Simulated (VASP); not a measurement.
# La4Si3Ir4 (a cell with a defect) in VASP: notebook

The runs below take La4Si3Ir4 (a cell with a defect) through single point, with PBE.

All numbers are computed with VASP 6.6.1; they aren't measurements. Logs are shortened: lines on timing, memory, paths and dates and some standing lists are left out, and cuts for length are marked.

**1. Starting point**

The cell holds a defect, 11 atoms: a = 6.422 Å, b = 6.422 Å, c = 6.422 Å, α = 90.00°, β = 90.00°, γ = 90.00°.

**2. Single point, PBE**

Input file INCAR:

```
  ALGO = Fast
  EDIFF = 1E-7
  ENCUT = 520
  GGA = PE
  ISIF = 2
  ISMEAR = 0
  LASPH = T
  LCHARG = T
  LELF = T
  LREAL = F
  LVHAR = T
  LWAVE = F
  NBANDS = 57
  NELM = 100
  PREC = Accurate
  SIGMA = 0.1
```

Input file KPOINTS:

```
k-points
0
Gamma
  2 2 2
```

Input file POSCAR:

```
La4Si3Ir4
1.0
    6.4223620000      0.0000000000      0.0000000000
    0.0000000000      6.4223620000      0.0000000000
    0.0000000000      0.0000000000      6.4223620000
La Ir Si
4 4 3
Direct
    0.1444957478      0.1440783002      0.1456713278
    0.3425171300      0.8527462326      0.6456487504
    0.6444083968      0.3420501678      0.8543563879
    0.8531815865      0.6439277325      0.3436972254
    0.4017155993      0.4012961275      0.4029097083
    0.0450678426      0.6551731279      0.9092237404
    0.9080523645      0.0447238882      0.6567091671
    0.6555669082      0.9075033453      0.0463044593
    0.6750992859      0.1300966841      0.3547797524
    0.3536541540      0.6746208015      0.1317141575
    0.1305522797      0.3532493186      0.6763332556
```

Potentials or basis: VASP PAW PBE potentials, release 64 (La, Ir, Si).

Launch:

```console
> cat potpaw_PBE.64/La/POTCAR potpaw_PBE.64/Ir/POTCAR potpaw_PBE.64/Si/POTCAR > POTCAR
> mpirun -np 1 vasp_std > vasp.out
```

OUTCAR:

```text
EDIFF = 1E-7
   ENCUT = 520
   GGA = PE
   ISIF = 2
   ISMEAR = 0
   LASPH = T
   LREAL = F
   NELM = 100
   PREC = Accurate

 ion  position               nearest neighbor table
   1  0.144  0.144  0.146-   5 2.86  11 3.30   9 3.30  10 3.30   6 3.55   7 3.55   8 3.55
   2  0.343  0.853  0.646-   6 2.85   7 3.05   8 3.28   5 3.31  10 3.33   9 3.35
   3  0.644  0.342  0.854-   7 2.85   8 3.05   6 3.28   5 3.31  11 3.33  10 3.35
   4  0.853  0.644  0.344-   8 2.85   6 3.05   7 3.28   5 3.31   9 3.33  11 3.35
   5  0.402  0.401  0.403-  10 2.49  11 2.49   9 2.49   1 2.86   4 3.31   3 3.31   2 3.31
   6  0.045  0.655  0.909-  10 2.45  11 2.51   2 2.85   4 3.05   8 3.11   7 3.11   3 3.28   1 3.55

   7  0.908  0.045  0.657-  11 2.45   9 2.51   3 2.85   2 3.05   6 3.11   8 3.11   4 3.28   1 3.55

   8  0.656  0.908  0.046-   9 2.45  10 2.51   4 2.85   3 3.05   6 3.11   7 3.11   2 3.28   1 3.55

   9  0.675  0.130  0.355-   8 2.45   5 2.49   7 2.51   1 3.30   4 3.33   2 3.35
  10  0.354  0.675  0.132-   6 2.45   5 2.49   8 2.51   1 3.30   2 3.33   3 3.35
  11  0.131  0.353  0.676-   7 2.45   5 2.49   6 2.51   1 3.30   3 3.33   4 3.35

  LATTYP: Found a simple cubic cell.
 ALAT       =     6.4223620000

  Lattice vectors:

 A1 = (   6.4223620000,   0.0000000000,   0.0000000000)
 A2 = (   0.0000000000,   6.4223620000,   0.0000000000)
 A3 = (   0.0000000000,   0.0000000000,   6.4223620000)

Analysis of symmetry for initial positions (statically):
=====================================================================
 Subroutine PRICEL returns:
 Original cell was already a primitive cell.

 Routine SETGRP: Setting up the symmetry group for a
 simple cubic supercell.

 Subroutine GETGRP returns: Found  1 space group operations
 (whereof  1 operations were pure point group operations)
 out of a pool of 48 trial point group operations.

The static configuration has the point symmetry C_1 .

Analysis of symmetry for dynamics (positions and initial velocities):
=====================================================================
 Subroutine PRICEL returns:
 Original cell was already a primitive cell.

 Routine SETGRP: Setting up the symmetry group for a
 simple cubic supercell.

 Subroutine GETGRP returns: Found  1 space group operations
 (whereof  1 operations were pure point group operations)
 out of a pool of 48 trial point group operations.

The dynamic configuration has the point symmetry C_1 .

 Subroutine INISYM returns: Found  1 space group operations
 (whereof  1 operations are pure point group operations),
 and found     1 'primitive' translations

----------------------------------------------------------------------------------------

                                     Primitive cell

  volume of cell :     264.9015

  direct lattice vectors                    reciprocal lattice vectors
     6.422362000  0.000000000  0.000000000     0.155705954  0.000000000  0.000000000
     0.000000000  6.422362000  0.000000000     0.000000000  0.155705954  0.000000000
     0.000000000  0.000000000  6.422362000     0.000000000  0.000000000  0.155705954

  length of vectors
     6.422362000  6.422362000  6.422362000     0.155705954  0.155705954  0.155705954

  position of ions in fractional coordinates (direct lattice)
     0.144495748  0.144078300  0.145671328
     0.342517130  0.852746233  0.645648750
     0.644408397  0.342050168  0.854356388
     0.853181586  0.643927733  0.343697225
     0.401715599  0.401296127  0.402909708
     0.045067843  0.655173128  0.909223740
     0.908052365  0.044723888  0.656709167
     0.655566908  0.907503345  0.046304459
     0.675099286  0.130096684  0.354779752
     0.353654154  0.674620801  0.131714157
     0.130552280  0.353249319  0.676333256

  ion indices of the primitive-cell ions
   primitive index   ion index
                 1           1
                 2           2
                 3           3
                 4           4
                 5           5
                 6           6
                 7           7
                 8           8
                 9           9
                10          10
                11          11

----------------------------------------------------------------------------------------

 KPOINTS: k-points

Automatic generation of k-mesh.
 Grid dimensions read from file:
 generate k-points for:    2    2    2

 Generating k-lattice:

  Cartesian coordinates                     Fractional coordinates (reciprocal lattice)
     0.077852977  0.000000000  0.000000000     0.500000000  0.000000000  0.000000000
     0.000000000  0.077852977  0.000000000     0.000000000  0.500000000  0.000000000
     0.000000000  0.000000000  0.077852977     0.000000000  0.000000000  0.500000000

  Length of vectors
     0.077852977  0.077852977  0.077852977

  Shift w.r.t. Gamma in fractional coordinates (k-lattice)
     0.000000000  0.000000000  0.000000000

 Subroutine IBZKPT returns following result:
 ===========================================

 Found      8 irreducible k-points:

 Following reciprocal coordinates:
            Coordinates               Weight
  0.000000  0.000000  0.000000      1.000000
  0.500000  0.000000  0.000000      1.000000
  0.000000  0.500000  0.000000      1.000000
  0.000000  0.000000  0.500000      1.000000
  0.500000  0.500000  0.000000      1.000000
  0.000000  0.500000  0.500000      1.000000
  0.500000  0.000000  0.500000      1.000000
  0.500000  0.500000  0.500000      1.000000
   k-points           NKPTS =      8   k-points in BZ     NKDIM =      8   number of bands    NBANDS=     57
   number of dos      NEDOS =    301   number of ions     NIONS =     11
   total plane-waves  NPLWV = 110592
   dimension x,y,z NGX =    48 NGY =   48 NGZ =   48
   dimension x,y,z NGXF=    96 NGYF=   96 NGZF=   96
   ions per type =               4   4   3
   NGX,Y,Z   is equivalent  to a cutoff of  12.43, 12.43, 12.43 a.u.
   NGXF,Y,Z  is equivalent  to a cutoff of  24.85, 24.85, 24.85 a.u.
 SYSTEM =  unknown system
   PREC   = accura    normal or accurate (medium, high low for compatibility)
   ISTART =      0    job   : 0-new  1-cont  2-samecut
   ICHARG =      2    charge: 1-file 2-atom 10-const
   ISPIN  =      1    spin polarized calculation?
   LNONCOLLINEAR =      F non collinear calculations
   LSORBIT =      F    spin-orbit coupling
   LASPH  =      T    aspherical Exc in radial PAW
   ENCUT  =  520.0 eV  38.22 Ry    6.18 a.u.  11.94 11.94 11.94*2*pi/ulx,y,z
   NELM   =    100;   NELMIN=  2; NELMDL= -5     # of ELM steps
   EDIFF  = 0.1E-06   stopping-criterion for ELM
   LREAL  =      F    real-space projection
   EDIFFG = 0.1E-05   stopping-criterion for IOM
   NSW    =      0    number of steps for IOM
   IBRION =     -1    ionic relax: 0-MD 1-quasi-New 2-CG
   NFREE  =      0    steps in history (QN), initial steepest desc. (CG)
   ISIF   =      2    stress and relaxation
   ISYM   =      2    0-nonsym 1-usesym 2-fastsym
   POTIM  = 0.5000    time-step for ionic-motion
   TEBEG  =    0.0;   TEEND  =   0.0 temperature during run
   PSTRESS=    0.0 pullay stress
   NELECT =      92.0000    total number of electrons
   NUPDOWN=      -1.0000    fix difference up-down
   EMIN   =  10.00;   EMAX   =-10.00  energy-range for DOS
   EFERMI =   0.00;   METHOD = LEGACY
   ISMEAR =     0;   SIGMA  =   0.10  broadening in eV -4-tet -1-fermi 0-gaus
   EFERMI_NEDOS =   21; number of points for ismear=-14 and -15
   IALGO  =     68    algorithm
   IMIX   =      4    mixing-type and parameters
     AMIX     =   0.40;   BMIX     =  1.00
     AMIX_MAG =   1.60;   BMIX_MAG =  1.00
  volume/ion in A,a.u.               =      24.08       162.51
  Fermi-wavevector in a.u.,A,eV,Ry     =   1.150737  2.174577 18.016768  1.324195
  Thomas-Fermi vector in A             =   2.287399
   LORBIT       =      0    0 simple, 1 ext, 2 COOP (PROOUT), +10 PAW based schemes
   GGA     = PE    functional components
   LHFCALC =     F    Hartree Fock is set to
   AEXX    =    0.0000 exact exchange contribution
   IVDW    =     0    specifies the selected vdW correction
   LEPSILON=     F    determine dielectric tensor
   LRPA    =     F    only Hartree local field effects (RPA)
 non-spin polarized calculation
 RMM-DIIS sequential band-by-band and
 Gauss-broadening in eV      SIGMA  =   0.10
  energy-cutoff  :      520.00
  volume of cell :      264.90
 maximum number of plane-waves:      7184
 NGX is ok and might be reduce to    48
   NGX = 23   NGY = 23   NGZ = 23

 number of electron      91.9999991 magnetization

 Free energy of the ion-electron system (eV)
  ---------------------------------------------------
  ext. energy  EPLUGINS =         0.00000000
  ---------------------------------------------------
  free energy    TOTEN  =       -80.21261001 eV

  energy without entropy =      -80.17982172  energy(sigma->0) =      -80.19621586

 E-fermi :   7.6527     XC(G=0): -10.5503

 val. band max:        7.6181856657   @ k =   0.0000   0.0000   0.0000
 cond. band min:       7.7643598136   @ k =   0.5000   0.0000   0.0000
 fundamental gap:      0.1461741479
 Fermi energy:         7.6526524576

 k-point     1 :       0.0000    0.0000    0.0000
  band No.  band energies     occupation
      1     -25.0319      2.00000
      2     -24.9067      2.00000
      3     -24.8634      2.00000
      4     -24.8632      2.00000
      5      -8.9733      2.00000
      6      -8.9731      2.00000
[... 49 lines left out ...]
     56       9.8543      0.00000
     57       9.9329      0.00000

 k-point     2 :       0.5000    0.0000    0.0000
  band No.  band energies     occupation
      1     -25.0270      2.00000
      2     -24.9029      2.00000
      3     -24.8791      2.00000
      4     -24.8560      2.00000
      5      -9.0297      2.00000
      6      -8.9869      2.00000
[... 354 lines left out ...]
      1     -25.0218      2.00000
      2     -24.8832      2.00000
      3     -24.8829      2.00000
      4     -24.8765      2.00000
      5      -9.0555      2.00000
      6      -9.0554      2.00000
[... 49 lines left out ...]
     56       9.5265      0.00000
     57       9.9196      0.00000

------------------------ aborting loop because EDIFF is reached ----------------------------------------

  FORCE on cell =-STRESS in cart. coord.  units (eV):
  Direction    XX          YY          ZZ          XY          YZ          ZX
  --------------------------------------------------------------------------------------
  -------------------------------------------------------------------------------------
  Total      -15.5215107    -15.5175820    -15.5154587      0.9157705      0.9155953      0.9170588
  in kB      -93.8772215    -93.8534599    -93.8406176      5.5387646      5.5377050      5.5465561
  external PRESSURE =     -93.8570997 kB  Pullay stress =       0.0000000 kB

 VOLUME and BASIS-vectors are now :
 -----------------------------------------------------------------------------
  energy-cutoff  :      520.00
  volume of cell :      264.90
      direct lattice vectors                 reciprocal lattice vectors
     6.422362000  0.000000000  0.000000000     0.155705954  0.000000000  0.000000000
     0.000000000  6.422362000  0.000000000     0.000000000  0.155705954  0.000000000
     0.000000000  0.000000000  6.422362000     0.000000000  0.000000000  0.155705954

 POSITION                                       TOTAL-FORCE (eV/Angst)
 -----------------------------------------------------------------------------------
      0.92800      0.92532      0.93555        -0.007630     -0.008494     -0.006194
      2.19977      5.47664      4.14659        -0.003842      0.003938     -0.001759
      4.13862      2.19677      5.48699        -0.000896     -0.003869      0.005418
      5.47944      4.13554      2.20735         0.004658     -0.000592     -0.002344
      2.57996      2.57727      2.58763         0.008372      0.008102      0.008345
      0.28944      4.20776      5.83936        -0.013954     -0.005217      0.007982
      5.83184      0.28723      4.21762         0.007304     -0.014985     -0.005551
      4.21029      5.82831      0.29738        -0.005379      0.008628     -0.015876
      4.33573      0.83553      2.27852         0.005217      0.005174      0.002037
      2.27129      4.33266      0.84592         0.001056      0.006055      0.004655
      0.83845      2.26870      4.34366         0.005095      0.001260      0.003287
 -----------------------------------------------------------------------------------
    total drift:                               -0.004933     -0.006105     -0.000803

  FREE ENERGIE OF THE ION-ELECTRON SYSTEM (eV)
  ---------------------------------------------------
  free  energy   TOTEN  =       -80.2126100082 eV

  energy  without entropy=      -80.1798217170  energy(sigma->0) =      -80.19621586
```

Wall time 11 min (1 thread of AMD EPYC 9R14 (Zen 4), shared host); peak memory 0.38 GiB.

Results:

| Item | Value |
| --- | --- |
| Free energy | -80.2126 eV |
| Pressure | -9.4 GPa |
| Largest force | 0.019 eV/Å |
| Band gap on the k mesh | none (metal or under the smearing width) |

Forces on the atoms (eV/Å):
```
La  -0.008 -0.008 -0.006
La  -0.004  0.004 -0.002
La  -0.001 -0.004  0.005
La   0.005 -0.001 -0.002
Ir   0.008  0.008  0.008
Ir  -0.014 -0.005  0.008
Ir   0.007 -0.015 -0.006
Ir  -0.005  0.009 -0.016
Si   0.005  0.005  0.002
Si   0.001  0.006  0.005
Si   0.005  0.001  0.003
```

Caveat: the k mesh is coarse (spacing up to 0.49 Å⁻¹), so the values aren't converged. The run has no spin-orbit coupling, so splittings on Ir, La are missing.

**3. Single point, PBE**

Input file INCAR:

```
SYSTEM = La4Si3Ir4
  PREC = Accurate
  ENCUT = 520
  EDIFF = 1E-7
  ISMEAR = 0
  SIGMA = 0.1
  LREAL = .FALSE.
  LASPH = .TRUE.
  NELM = 100
  ALGO = Fast
  ISIF = 2
  LWAVE = .FALSE.
  LCHARG = .TRUE.
  GGA = PE
  LELF = .TRUE.
  LVHAR = .TRUE.
  NBANDS = 57
```

Input file KPOINTS:

```
Automatic mesh
0
G
  2 2 2
  0 0 0
```

Input file POSCAR:

```
La4Si3Ir4
1.0
    6.4223620000      0.0000000000      0.0000000000
    0.0000000000      6.4223620000      0.0000000000
    0.0000000000      0.0000000000      6.4223620000
La Ir Si
4 4 3
Direct
    0.1672934350      0.1022055437      0.1424136478
    0.3900200580      0.8240891747      0.6275867041
    0.6549207285      0.2806710366      0.8629054233
    0.8576568870      0.5853305996      0.3444648558
    0.3351703003      0.4350701502      0.4202000759
   -0.0245045359      0.7337769188      0.8947349900
    1.0151346187      0.1034652049      0.6546803185
    0.6039525645      0.8718765775      0.0975997616
    0.7442047023      0.0720498159      0.3986003903
    0.3101209493      0.6280242378      0.0957130725
    0.1455869351      0.4346864907      0.7528432686
```

Potentials or basis: VASP PAW PBE potentials, release 64 (La, Ir, Si).

Launch:

```console
> cat potpaw_PBE.64/La/POTCAR potpaw_PBE.64/Ir/POTCAR potpaw_PBE.64/Si/POTCAR > POTCAR
> mpirun -np 1 vasp_std > vasp.out
```

Wall time 14 min (1 thread of AMD EPYC 9R14 (Zen 4), shared host); peak memory 0.38 GiB.

The run converged. Its results:

```
Free energy            : -78.6761 eV
Pressure               : -6.8 GPa
Largest force          : 1.246 eV/Å
Band gap on the k mesh : none (metal or under the smearing width)
```

Forces in eV/Å, atoms in the order of the input:
```
La   0.060  0.004  0.094
La  -0.015 -0.030  0.147
La   0.118 -0.029  0.091
La   0.171  0.133  0.155
Ir   0.151 -0.098  0.056
Ir   0.214 -0.054  0.054
Ir  -0.448 -0.317  0.126
Ir   0.166 -0.013  0.155
Si  -0.506  0.706 -0.893
Si   0.076 -0.053  0.065
Si   0.013 -0.249 -0.051
```

Stress tensor (GPa, compression positive):
```
-6.81  0.40 -1.97
 0.40 -5.90  0.14
-1.97  0.14 -7.69
```

Levels at points of the mesh, in eV from the Fermi level:
| k point | band 43 | band 44 | band 45 | band 46 | band 47 | band 48 | band 49 | band 50 |
| --- | --- | --- | --- | --- | --- | --- | --- | --- |
| (0.00, 0.00, 0.00) | -0.77 | -0.59 | -0.41 | -0.14 | 0.08 | 0.36 | 0.61 | 1.02 |
| (0.50, 0.00, 0.00) | -0.73 | -0.57 | -0.31 | 0.05 | 0.24 | 0.32 | 0.45 | 0.88 |
| (0.00, 0.50, 0.00) | -0.89 | -0.74 | -0.42 | -0.18 | 0.05 | 0.47 | 0.60 | 0.72 |
| (0.00, 0.00, 0.50) | -0.81 | -0.53 | -0.38 | -0.09 | 0.35 | 0.59 | 0.64 | 0.91 |
| (0.50, 0.50, 0.00) | -0.76 | -0.54 | -0.30 | -0.09 | -0.03 | 0.54 | 0.61 | 0.76 |
| (0.00, 0.50, 0.50) | -0.82 | -0.59 | -0.50 | -0.19 | -0.05 | 0.12 | 0.80 | 0.97 |
| (0.50, 0.00, 0.50) | -0.97 | -0.71 | -0.16 | -0.15 | 0.06 | 0.45 | 0.87 | 1.09 |
| (0.50, 0.50, 0.50) | -1.02 | -0.78 | -0.42 | 0.15 | 0.26 | 0.37 | 0.73 | 0.90 |

Caveat: the k mesh is coarse (spacing up to 0.49 Å⁻¹), so the values aren't converged. Spin-orbit coupling is left out, which matters for the levels of Ir, La.

**4. Single point, PBE**

Input file INCAR:

```
PREC = Accurate ; ENCUT = 520
EDIFF = 1E-6 ; ISMEAR = 0
SIGMA = 0.1 ; LREAL = False
LASPH = True ; NELM = 100
ALGO = Fast ; ISIF = 2
LWAVE = False ; LCHARG = False
GGA = PE ; NBANDS = 57
```

Input file KPOINTS:

```
regular mesh
0
Gamma
  2 2 2
```

Input file POSCAR:

```
La4Si3Ir4
1.0
    6.4223620000      0.0000000000      0.0000000000
    0.0000000000      6.4223620000      0.0000000000
    0.0000000000      0.0000000000      6.4223620000
La Ir Si
4 4 3
Direct
    0.1588233426      0.0934864774      0.1341473744
    0.3957160932      0.8246688679      0.6128801211
    0.6377434034      0.2787225323      0.8590647802
    0.8347878865      0.5506620461      0.3277465518
    0.3114086375      0.4462503048      0.4191235250
   -0.0642408510      0.7405917013      0.8973497601
    1.1063593114      0.1526304497      0.6427822038
    0.5759331224      0.8698022628      0.0785120801
    0.8413485568     -0.0682684969      0.5748417794
    0.2971607642      0.6298581425      0.0906700681
    0.1497620346      0.4746217980      0.7790186850
```

Launch:

```console
> cat potpaw_PBE.64/La/POTCAR potpaw_PBE.64/Ir/POTCAR potpaw_PBE.64/Si/POTCAR > POTCAR
> mpirun -np 1 vasp_std > vasp.out
```

Run time: 8.6 min. Hardware: 1 thread of AMD EPYC 9R14 (Zen 4), shared host; peak memory 0.38 GiB.

The run converged. Its results:

| Property | Result |
| --- | --- |
| Free energy | -77.6263 eV |
| Pressure | -2.2 GPa |
| Largest force | 0.056 eV/Å |
| Band gap on the k mesh | 0.06 eV, direct |

Forces on the atoms (eV/Å):
```
La  -0.005 -0.015  0.003
La   0.000  0.006  0.014
La   0.041 -0.004 -0.018
La   0.020  0.002 -0.003
Ir   0.008 -0.010 -0.026
Ir  -0.002  0.014  0.043
Ir   0.006 -0.025 -0.026
Ir  -0.015  0.028  0.010
Si  -0.054 -0.008 -0.011
Si   0.003  0.006  0.025
Si  -0.002  0.008 -0.009
```

Stress tensor (GPa, compression positive):
```
-3.01  1.24 -0.65
 1.24  0.46  3.00
-0.65  3.00 -4.15
```

Levels at points of the mesh, in eV from the valence-band top:
```csv
k point,band 43,band 44,band 45,band 46,band 47,band 48,band 49,band 50
"(0.00, 0.00, 0.00)",-0.78,-0.66,-0.51,-0.21,0.15,0.50,0.74,0.88
"(0.50, 0.00, 0.00)",-0.95,-0.70,-0.49,-0.12,0.17,0.35,0.58,0.86
"(0.00, 0.50, 0.00)",-0.88,-0.74,-0.44,-0.22,0.10,0.31,0.62,0.94
"(0.00, 0.00, 0.50)",-0.71,-0.62,-0.42,0.00,0.06,0.45,0.77,0.84
"(0.50, 0.50, 0.00)",-0.95,-0.75,-0.62,-0.13,0.35,0.43,0.70,0.99
"(0.00, 0.50, 0.50)",-0.75,-0.74,-0.34,-0.06,0.39,0.49,0.64,0.81
"(0.50, 0.00, 0.50)",-0.86,-0.66,-0.50,-0.32,0.15,0.47,0.70,0.88
"(0.50, 0.50, 0.50)",-0.78,-0.58,-0.46,-0.01,0.22,0.31,0.49,0.78
```

Caveat: the k mesh is coarse (spacing up to 0.49 Å⁻¹), so the values aren't converged; spin-orbit coupling is left out, which moves the levels of the heavy elements. A hybrid or GW would open this gap; PBE tends to underestimate it.
